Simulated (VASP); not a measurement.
Write the native input for VASP 6.6.1 that does the following.

| Quantity | Value |
| --- | --- |
| Task | single point |
| Functional | PBEsol |
| Potentials or basis | VASP PAW PBE potentials, release 64 (Mg, Ag, F) |
| Cutoff | 520 eV |
| k mesh | 4 × 4 × 4 |
| Occupations | gaussian, width 0.1 eV |
| Spin | no spin polarisation |
| Dipole correction | no |
| Further INCAR settings | ALGO = Fast; EDIFF = 1e-06; NBANDS = 25 |

The structure of MgAgF3 lies in POSCAR:

```
MgAgF3
1.0
    3.9882170000      0.0000000000      0.0000000000
    0.0000000000      3.9882170000      0.0000000000
    0.0000000000      0.0000000000      3.9882170000
Mg Ag F
1 1 3
Direct
    0.0000000000      0.0000000000      0.0000000000
    0.5000000000      0.5000000000      0.5000000000
    0.5000000000      0.0000000000      0.0000000000
    0.0000000000      0.5000000000      0.0000000000
    0.0000000000      0.0000000000      0.5000000000
```

The cell comes from a database or a generator and needn't be the stable form of this composition.

The input as run:

INCAR

```
SYSTEM = MgAgF3
ALGO = Fast
EDIFF = 1E-6
ENCUT = 520
GGA = PS
ISIF = 2
ISMEAR = 0
LASPH = .TRUE.
LCHARG = .FALSE.
LREAL = .FALSE.
LWAVE = .FALSE.
NBANDS = 25
NELM = 100
PREC = Accurate
SIGMA = 0.1
```

KPOINTS

```
k-points
0
G
  4 4 4
  0 0 0
```

Potentials or basis: VASP PAW PBE potentials, release 64 (Mg, Ag, F).

Launch:

```bash
$ cat potpaw_PBE.64/Mg/POTCAR potpaw_PBE.64/Ag/POTCAR potpaw_PBE.64/F/POTCAR > POTCAR
$ mpirun -np 1 vasp_std > vasp.out
```

It gave:

| Item | Value |
| --- | --- |
| Pressure | -4.9 GPa |
| Band gap on the k mesh | 1.90 eV, indirect (least direct gap 2.50 eV) |

Caveat: the PAW data sets were made with another functional, which shifts forces and pressure a little.

It took 10 s on 1 thread of Intel(R) Xeon(R) Platinum 8488C (Sapphire Rapids), on a shared host, peak memory 0.17 GiB.
